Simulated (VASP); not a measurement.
# Zr4Si8Pt in VASP: a series of runs

The runs below take Zr4Si8Pt through single point, with PBEsol.

Program: VASP 6.6.1. These are calculated values, not measurements. Logs are shortened: lines on timing, memory, paths and dates and some standing lists are left out, and cuts for length are marked.

**1. The cell of the first run**

The cell holds a slab with vacuum, 13 atoms: a = 3.657 Å, b = 3.674 Å, c = 31.453 Å, α = 90.00°, β = 90.00°, γ = 90.00°.

**2. Single point, PBEsol**

The input, INCAR:

```
SYSTEM = Zr4Si8Pt
  PREC = Accurate
  ENCUT = 520
  EDIFF = 1E-6
  ISMEAR = 0
  SIGMA = 0.1
  LREAL = .False.
  LASPH = .True.
  NELM = 60
  ALGO = Normal
  ISIF = 2
  LWAVE = .False.
  LCHARG = .True.
  LDIPOL = .True.
  IDIPOL = 3
  DIPOL = 0.5 0.5 0.483
  GGA = PS
  LELF = .True.
  LVHAR = .True.
  LVACPOTAV = .True.
  NBANDS = 57
```

The input, KPOINTS:

```
Automatic mesh
0
Gamma
  8 8 1
  0 0 0
```

The input, POSCAR:

```
Zr4Si8Pt
1.0
    3.6567655760      0.0000000000      0.0000000000
    0.0000000000      3.6742585516      0.0000000000
    0.0000000000      0.0000000000     31.4530958512
Si Zr Pt
8 4 1
Direct
    0.2500000000      0.5000000000      0.2702436683
    0.7500000000      0.0000000000      0.2704583515
    0.2500000000      0.0000000000      0.3611375860
    0.7500000000      0.0000000000      0.4111138192
    0.2500000000      0.0000000000      0.5018720618
    0.7500000000      0.5000000000      0.5019247683
    0.2500000000      0.5000000000      0.5927022861
    0.7500000000      0.5000000000      0.6440797626
    0.7500000000      0.5000000000      0.3376312044
    0.2500000000      0.5000000000      0.4346202008
    0.7500000000      0.0000000000      0.5693384447
    0.2500000000      0.0000000000      0.6646652691
    0.7500000000      1.0000000000      0.7219797662
```

Potentials or basis: VASP PAW PBE potentials, release 64 (Si, Zr_sv, Pt).

Started as:

```bash
> cat potpaw_PBE.64/Si/POTCAR potpaw_PBE.64/Zr_sv/POTCAR potpaw_PBE.64/Pt/POTCAR > POTCAR
> mpirun -np 1 vasp_std > vasp.out
```

OUTCAR:

```text
SYSTEM = Zr4Si8Pt
   PREC = Accurate
   ENCUT = 520
   EDIFF = 1E-6
   ISMEAR = 0
   LREAL = .False.
   LASPH = .True.
   NELM = 60
   ISIF = 2
   GGA = PS

 ion  position               nearest neighbor table
   1  0.250  0.500  0.270-   2 2.59   2 2.59   2 2.59   2 2.59   9 2.80   9 2.80
   2  0.750  0.000  0.270-   1 2.59   1 2.59   1 2.59   1 2.59   9 2.80   9 2.80
   3  0.250  0.000  0.361-   4 2.41   4 2.41   9 2.70   9 2.70   9 2.70   9 2.70  10 2.95  10 2.95

   4  0.750  0.000  0.411-   3 2.41   3 2.41  10 2.70  10 2.70  10 2.70  10 2.70   9 2.95   9 2.95

   5  0.250  0.000  0.502-   6 2.59   6 2.59   6 2.59   6 2.59  11 2.80  11 2.80  10 2.80  10 2.80
[... 5 lines left out ...]
   8  0.750  0.500  0.644-   7 2.44   7 2.44  12 2.67  12 2.67  12 2.67  12 2.67  11 2.98  11 2.98
                            13 3.06  13 3.06
   9  0.750  0.500  0.338-   3 2.70   3 2.70   3 2.70   3 2.70   1 2.80   1 2.80   2 2.80   2 2.80
                             4 2.95   4 2.95  10 3.56  10 3.56
  10  0.250  0.500  0.435-   4 2.70   4 2.70   4 2.70   4 2.70   6 2.80   6 2.80   5 2.80   5 2.80
                             3 2.95   3 2.95   9 3.56   9 3.56
  11  0.750  0.000  0.569-   7 2.69   7 2.69   7 2.69   7 2.69   5 2.80   5 2.80   6 2.81   6 2.81
                             8 2.98   8 2.98  12 3.51  12 3.51
  12  0.250  0.000  0.665-  13 2.57  13 2.57   8 2.67   8 2.67   8 2.67   8 2.67   7 2.92   7 2.92
                            11 3.51  11 3.51
  13  0.750  0.000  0.722-  12 2.57  12 2.57   8 3.06   8 3.06

  LATTYP: Found a simple orthorhombic cell.
 ALAT       =     3.6567655760
 B/A-ratio  =     1.0047837290
 C/A-ratio  =     8.6013432356

  Lattice vectors:

 A1 = (   3.6567655760,   0.0000000000,   0.0000000000)
 A2 = (   0.0000000000,   3.6742585516,   0.0000000000)
 A3 = (   0.0000000000,   0.0000000000,  31.4530958512)

Analysis of symmetry for initial positions (statically):
=====================================================================
 Subroutine PRICEL returns:
 Original cell was already a primitive cell.

 Routine SETGRP: Setting up the symmetry group for a
 simple orthorhombic supercell.

 Subroutine GETGRP returns: Found  4 space group operations
 (whereof  2 operations were pure point group operations)
 out of a pool of  8 trial point group operations.

The static configuration has the point symmetry C_1h.
 The point group associated with its full space group is C_2v.

Analysis of symmetry for dynamics (positions and initial velocities):
=====================================================================
 Subroutine PRICEL returns:
 Original cell was already a primitive cell.

 Routine SETGRP: Setting up the symmetry group for a
 simple orthorhombic supercell.

 Subroutine GETGRP returns: Found  4 space group operations
 (whereof  2 operations were pure point group operations)
 out of a pool of  8 trial point group operations.

The dynamic configuration has the point symmetry C_1h.
 The point group associated with its full space group is C_2v.

 Subroutine INISYM returns: Found  4 space group operations
 (whereof  2 operations are pure point group operations),
 and found     1 'primitive' translations

----------------------------------------------------------------------------------------

                                     Primitive cell

  volume of cell :     422.6007

  direct lattice vectors                    reciprocal lattice vectors
     3.656765576  0.000000000  0.000000000     0.273465711  0.000000000  0.000000000
     0.000000000  3.674258552  0.000000000     0.000000000  0.272163754  0.000000000
     0.000000000  0.000000000 31.453095851     0.000000000  0.000000000  0.031793373

  length of vectors
     3.656765576  3.674258552 31.453095851     0.273465711  0.272163754  0.031793373

  position of ions in fractional coordinates (direct lattice)
     0.250000000  0.500000000  0.270243668
     0.750000000  0.000000000  0.270458351
     0.250000000  0.000000000  0.361137586
     0.750000000  0.000000000  0.411113819
     0.250000000  0.000000000  0.501872062
     0.750000000  0.500000000  0.501924768
     0.250000000  0.500000000  0.592702286
     0.750000000  0.500000000  0.644079763
     0.750000000  0.500000000  0.337631204
     0.250000000  0.500000000  0.434620201
[... 34 lines left out ...]

  Length of vectors
     0.034183214  0.034020469  0.031793373

  Shift w.r.t. Gamma in fractional coordinates (k-lattice)
     0.000000000  0.000000000  0.000000000

 Subroutine IBZKPT returns following result:
 ===========================================

 Found     25 irreducible k-points:

 Following reciprocal coordinates:
            Coordinates               Weight
  0.000000  0.000000  0.000000      1.000000
  0.125000  0.000000  0.000000      2.000000
  0.250000  0.000000  0.000000      2.000000
  0.375000  0.000000  0.000000      2.000000
  0.500000  0.000000  0.000000      1.000000
  0.000000  0.125000  0.000000      2.000000
[... 16 lines left out ...]
  0.250000  0.500000  0.000000      2.000000
  0.375000  0.500000  0.000000      2.000000
   k-points           NKPTS =     25   k-points in BZ     NKDIM =     25   number of bands    NBANDS=     57
   number of dos      NEDOS =    301   number of ions     NIONS =     13
   total plane-waves  NPLWV = 188160
   dimension x,y,z NGX =    28 NGY =   28 NGZ =  240
   dimension x,y,z NGXF=    56 NGYF=   56 NGZF=  480
   ions per type =               8   4   1
   NGX,Y,Z   is equivalent  to a cutoff of  12.73, 12.67, 12.69 a.u.
   NGXF,Y,Z  is equivalent  to a cutoff of  25.46, 25.34, 25.37 a.u.
 SYSTEM =  Zr4Si8Pt
   PREC   = accura    normal or accurate (medium, high low for compatibility)
   ISTART =      0    job   : 0-new  1-cont  2-samecut
   ICHARG =      2    charge: 1-file 2-atom 10-const
   ISPIN  =      1    spin polarized calculation?
   LNONCOLLINEAR =      F non collinear calculations
   LSORBIT =      F    spin-orbit coupling
   LASPH  =      T    aspherical Exc in radial PAW
   ENCUT  =  520.0 eV  38.22 Ry    6.18 a.u.   6.80  6.83 58.48*2*pi/ulx,y,z
   NELM   =     60;   NELMIN=  2; NELMDL= -5     # of ELM steps
   EDIFF  = 0.1E-05   stopping-criterion for ELM
   LREAL  =      F    real-space projection
   EDIFFG = 0.1E-04   stopping-criterion for IOM
   NSW    =      0    number of steps for IOM
   IBRION =     -1    ionic relax: 0-MD 1-quasi-New 2-CG
   NFREE  =      0    steps in history (QN), initial steepest desc. (CG)
   ISIF   =      2    stress and relaxation
   ISYM   =      2    0-nonsym 1-usesym 2-fastsym
   POTIM  = 0.5000    time-step for ionic-motion
   TEBEG  =    0.0;   TEEND  =   0.0 temperature during run
   PSTRESS=    0.0 pullay stress
   NELECT =      90.0000    total number of electrons
   NUPDOWN=      -1.0000    fix difference up-down
   EMIN   =  10.00;   EMAX   =-10.00  energy-range for DOS
   EFERMI =   0.00;   METHOD = LEGACY
   ISMEAR =     0;   SIGMA  =   0.10  broadening in eV -4-tet -1-fermi 0-gaus
   EFERMI_NEDOS =   21; number of points for ismear=-14 and -15
   IALGO  =     38    algorithm
   IMIX   =      4    mixing-type and parameters
     AMIX     =   0.40;   BMIX     =  1.00
     AMIX_MAG =   1.60;   BMIX_MAG =  1.00
  volume/ion in A,a.u.               =      32.51       219.37
  Fermi-wavevector in a.u.,A,eV,Ry     =   0.977640  1.847472 13.004174  0.955780
  Thomas-Fermi vector in A             =   2.108353
   LORBIT       =      0    0 simple, 1 ext, 2 COOP (PROOUT), +10 PAW based schemes
   GGA     = PS    functional components
   LHFCALC =     F    Hartree Fock is set to
   AEXX    =    0.0000 exact exchange contribution
   IVDW    =     0    specifies the selected vdW correction
   LEPSILON=     F    determine dielectric tensor
   LRPA    =     F    only Hartree local field effects (RPA)
 non-spin polarized calculation
 Gauss-broadening in eV      SIGMA  =   0.10
  energy-cutoff  :      520.00
  volume of cell :      422.60
 maximum number of plane-waves:     11452
 NGX is ok and might be reduce to    28
   NGX = 13   NGY = 13   NGZ =117

 dipolmoment           0.000000      0.000000      1.916703 electrons x Angstroem

 number of electron      89.9999999 magnetization

 dipolmoment           0.000000      0.000000     -0.030770 electrons x Angstroem

 Free energy of the ion-electron system (eV)
  ---------------------------------------------------
  ext. energy  EPLUGINS =         0.00000000
  ---------------------------------------------------
  free energy    TOTEN  =       -94.19619093 eV

  energy without entropy =      -94.16707106  energy(sigma->0) =      -94.18163100

 E-fermi :   2.5127     XC(G=0):  -6.4456

 val. band max:        2.5055076207   @ k =   0.1250   0.3750   0.0000
 cond. band min:       2.5164281864   @ k =   0.5000   0.5000   0.0000
 fundamental gap:      0.0109205657
 Fermi energy:         2.5127387415

 k-point     1 :       0.0000    0.0000    0.0000
  band No.  band energies     occupation
      1     -46.1421      2.00000
      2     -45.9186      2.00000
      3     -45.8615      2.00000
      4     -45.8206      2.00000
      5     -24.3708      2.00000
      6     -24.2742      2.00000
[... 1429 lines left out ...]
     56       5.9648      0.00000
     57       5.9813      0.00000

 [... further k-points ...]

------------------------ aborting loop because EDIFF is reached ----------------------------------------

  FORCE on cell =-STRESS in cart. coord.  units (eV):
  Direction    XX          YY          ZZ          XY          YZ          ZX
  --------------------------------------------------------------------------------------
  -------------------------------------------------------------------------------------
  Total       -0.3173839     -0.6826514      0.9395212      0.0000000      0.0000000      0.0000000
  in kB       -1.2032760     -2.5880896      3.5619429      0.0000000      0.0000000      0.0000000
  external PRESSURE =      -0.0764742 kB  Pullay stress =       0.0000000 kB

 VOLUME and BASIS-vectors are now :
 -----------------------------------------------------------------------------
  energy-cutoff  :      520.00
  volume of cell :      422.60
      direct lattice vectors                 reciprocal lattice vectors
     3.656765576  0.000000000  0.000000000     0.273465711  0.000000000  0.000000000
     0.000000000  3.674258552  0.000000000     0.000000000  0.272163754  0.000000000
     0.000000000  0.000000000 31.453095851     0.000000000  0.000000000  0.031793373

 POSITION                                       TOTAL-FORCE (eV/Angst)
 -----------------------------------------------------------------------------------
      0.91419      1.83713      8.50000         0.000000      0.000000     -0.167854
      2.74257      0.00000      8.50675         0.000000      0.000000     -0.252943
      0.91419      0.00000     11.35890         0.000000      0.000000     -0.421942
      2.74257      0.00000     12.93080         0.000000      0.000000      0.006942
      0.91419      0.00000     15.78543         0.000000      0.000000      0.002402
      2.74257      1.83713     15.78709         0.000000      0.000000      0.001236
      0.91419      1.83713     18.64232         0.000000      0.000000      0.013431
      2.74257      1.83713     20.25830         0.000000      0.000000     -0.001426
      2.74257      1.83713     10.61955         0.000000      0.000000      0.752586
      0.91419      1.83713     13.67015         0.000000      0.000000      0.063852
      2.74257      0.00000     17.90746         0.000000      0.000000     -0.006565
      0.91419      0.00000     20.90578         0.000000      0.000000     -0.017164
      2.74257      0.00000     22.70850         0.000000      0.000000      0.027445
 -----------------------------------------------------------------------------------
    total drift:                                0.000000     -0.000000      0.000223

  FREE ENERGIE OF THE ION-ELECTRON SYSTEM (eV)
  ---------------------------------------------------
  free  energy   TOTEN  =       -94.1961909339 eV

  energy  without entropy=      -94.1670710588  energy(sigma->0) =      -94.18163100

 vacuum level on the upper side and lower side of the slab         7.375         7.790
```

It took 31 min on 1 thread of Intel Xeon Platinum 8559C (Emerald Rapids), shared host; peak memory 0.77 GiB.

What came out:

```yaml
Free_energy: -94.1962 eV
Largest_force: 0.753 eV/Å
Band_gap_on_the_k_mesh: zero (bands 45 and 46 overlap by 1.25 eV)
```

Forces in eV/Å, atoms in the order of the input:
```
Si   0.000  0.000 -0.168
Si   0.000  0.000 -0.253
Si   0.000  0.000 -0.422
Si   0.000  0.000  0.007
Si   0.000  0.000  0.002
Si   0.000  0.000  0.001
Si   0.000  0.000  0.013
Si   0.000  0.000 -0.001
Zr   0.000  0.000  0.753
Zr   0.000  0.000  0.064
Zr   0.000  0.000 -0.007
Zr   0.000  0.000 -0.017
Pt   0.000  0.000  0.027
```

Levels at points of the mesh, in eV from the Fermi level:
```csv
k point,band 43,band 44,band 45,band 46,band 47,band 48
"(0.00, 0.00, 0.00)",-1.38,-0.42,0.11,0.35,1.21,1.26
"(0.50, 0.00, 0.00)",-0.36,-0.10,0.07,0.33,0.46,0.51
"(0.00, 0.50, 0.00)",-0.42,-0.32,-0.29,0.04,0.24,0.74
"(0.50, 0.50, 0.00)",-1.26,-0.34,-0.32,0.00,1.61,1.87
```

Caveat: the PAW data sets were made with another functional, which shifts forces and pressure a little; spin-orbit coupling is left out, which moves the levels of the heavy elements.

**3. Single point, PBEsol**

The input, INCAR:

```
SYSTEM = Zr4Si8Pt
PREC = Accurate ; ENCUT = 520
EDIFF = 1E-6 ; ISMEAR = 0
SIGMA = 0.1 ; LREAL = .False.
LASPH = .True. ; NELM = 60
ALGO = Normal ; ISIF = 2
LWAVE = .False. ; LCHARG = .True.
LDIPOL = .True. ; IDIPOL = 3
DIPOL = 0.5 0.5 0.483 ; GGA = PS
LELF = .True. ; LVHAR = .True.
LVACPOTAV = .True. ; NBANDS = 57
```

The input, KPOINTS:

```
regular mesh
0
Gamma
  8 8 1
  0 0 0
```

The input, POSCAR:

```
Zr4Si8Pt
1.0
    3.6567655760      0.0000000000      0.0000000000
    0.0000000000      3.6742585516      0.0000000000
    0.0000000000      0.0000000000     31.4530958512
Si Zr Pt
8 4 1
Direct
    0.2500000000      0.5000000000      0.2702436683
    0.7500000000      0.0000000000      0.2704583515
    0.2500000000      0.0000000000      0.3611375860
    0.7500000000      0.0000000000      0.4111138192
    0.2503428615     -0.0002043919      0.5017617550
    0.7501011695      0.4994770098      0.5019333882
    0.2504737277      0.4994957835      0.5937995359
    0.7506448773      0.4992630053      0.6398676686
    0.7500000000      0.5000000000      0.3376312044
    0.2500000000      0.5000000000      0.4346202008
    0.7504502493     -0.0005888281      0.5693888733
    0.2506051815     -0.0004639043      0.6696091925
    0.7504103081      0.4999470291      0.7120028286
```

Potentials or basis: VASP PAW PBE potentials, release 64 (Si, Zr_sv, Pt).

Started as:

```bash
> cat potpaw_PBE.64/Si/POTCAR potpaw_PBE.64/Zr_sv/POTCAR potpaw_PBE.64/Pt/POTCAR > POTCAR
> mpirun -np 1 vasp_std > vasp.out
```

Run time: 28 min. Hardware: 1 thread of AMD EPYC 9R45 (Zen 5), shared host; peak memory 0.87 GiB.

It converged, with:

```
Free energy            : -95.1640 eV
Largest force          : 0.705 eV/Å
Band gap on the k mesh : zero (bands 45 and 46 overlap by 0.99 eV)
```

Forces in eV/Å, atoms in the order of the input:
```
Si   0.000  0.000 -0.148
Si   0.000  0.000 -0.242
Si   0.000  0.000 -0.408
Si   0.000  0.000 -0.021
Si  -0.002 -0.002  0.000
Si   0.002  0.004  0.004
Si   0.004 -0.001  0.007
Si  -0.006  0.006 -0.034
Zr   0.000  0.000  0.705
Zr   0.003 -0.005  0.092
Zr  -0.002  0.004 -0.005
Zr  -0.001 -0.004  0.009
Pt   0.001 -0.002  0.040
```

Levels at points of the mesh, in eV from the Fermi level:
```
           k point  band 43  band 44  band 45  band 46  band 47  band 48
(0.00, 0.00, 0.00)    -0.95    -0.80     0.02     0.26     1.20     1.28
(0.50, 0.00, 0.00)    -0.31    -0.12     0.13     0.23     0.46     0.50
(0.00, 0.50, 0.00)    -0.47    -0.40    -0.24     0.22     0.23     0.83
(0.50, 0.50, 0.00)    -1.75    -0.35    -0.32     0.27     0.35     1.53
```

Caveat: the PAW data sets were made with another functional, which shifts forces and pressure a little; spin-orbit coupling is left out, which moves the levels of the heavy elements.
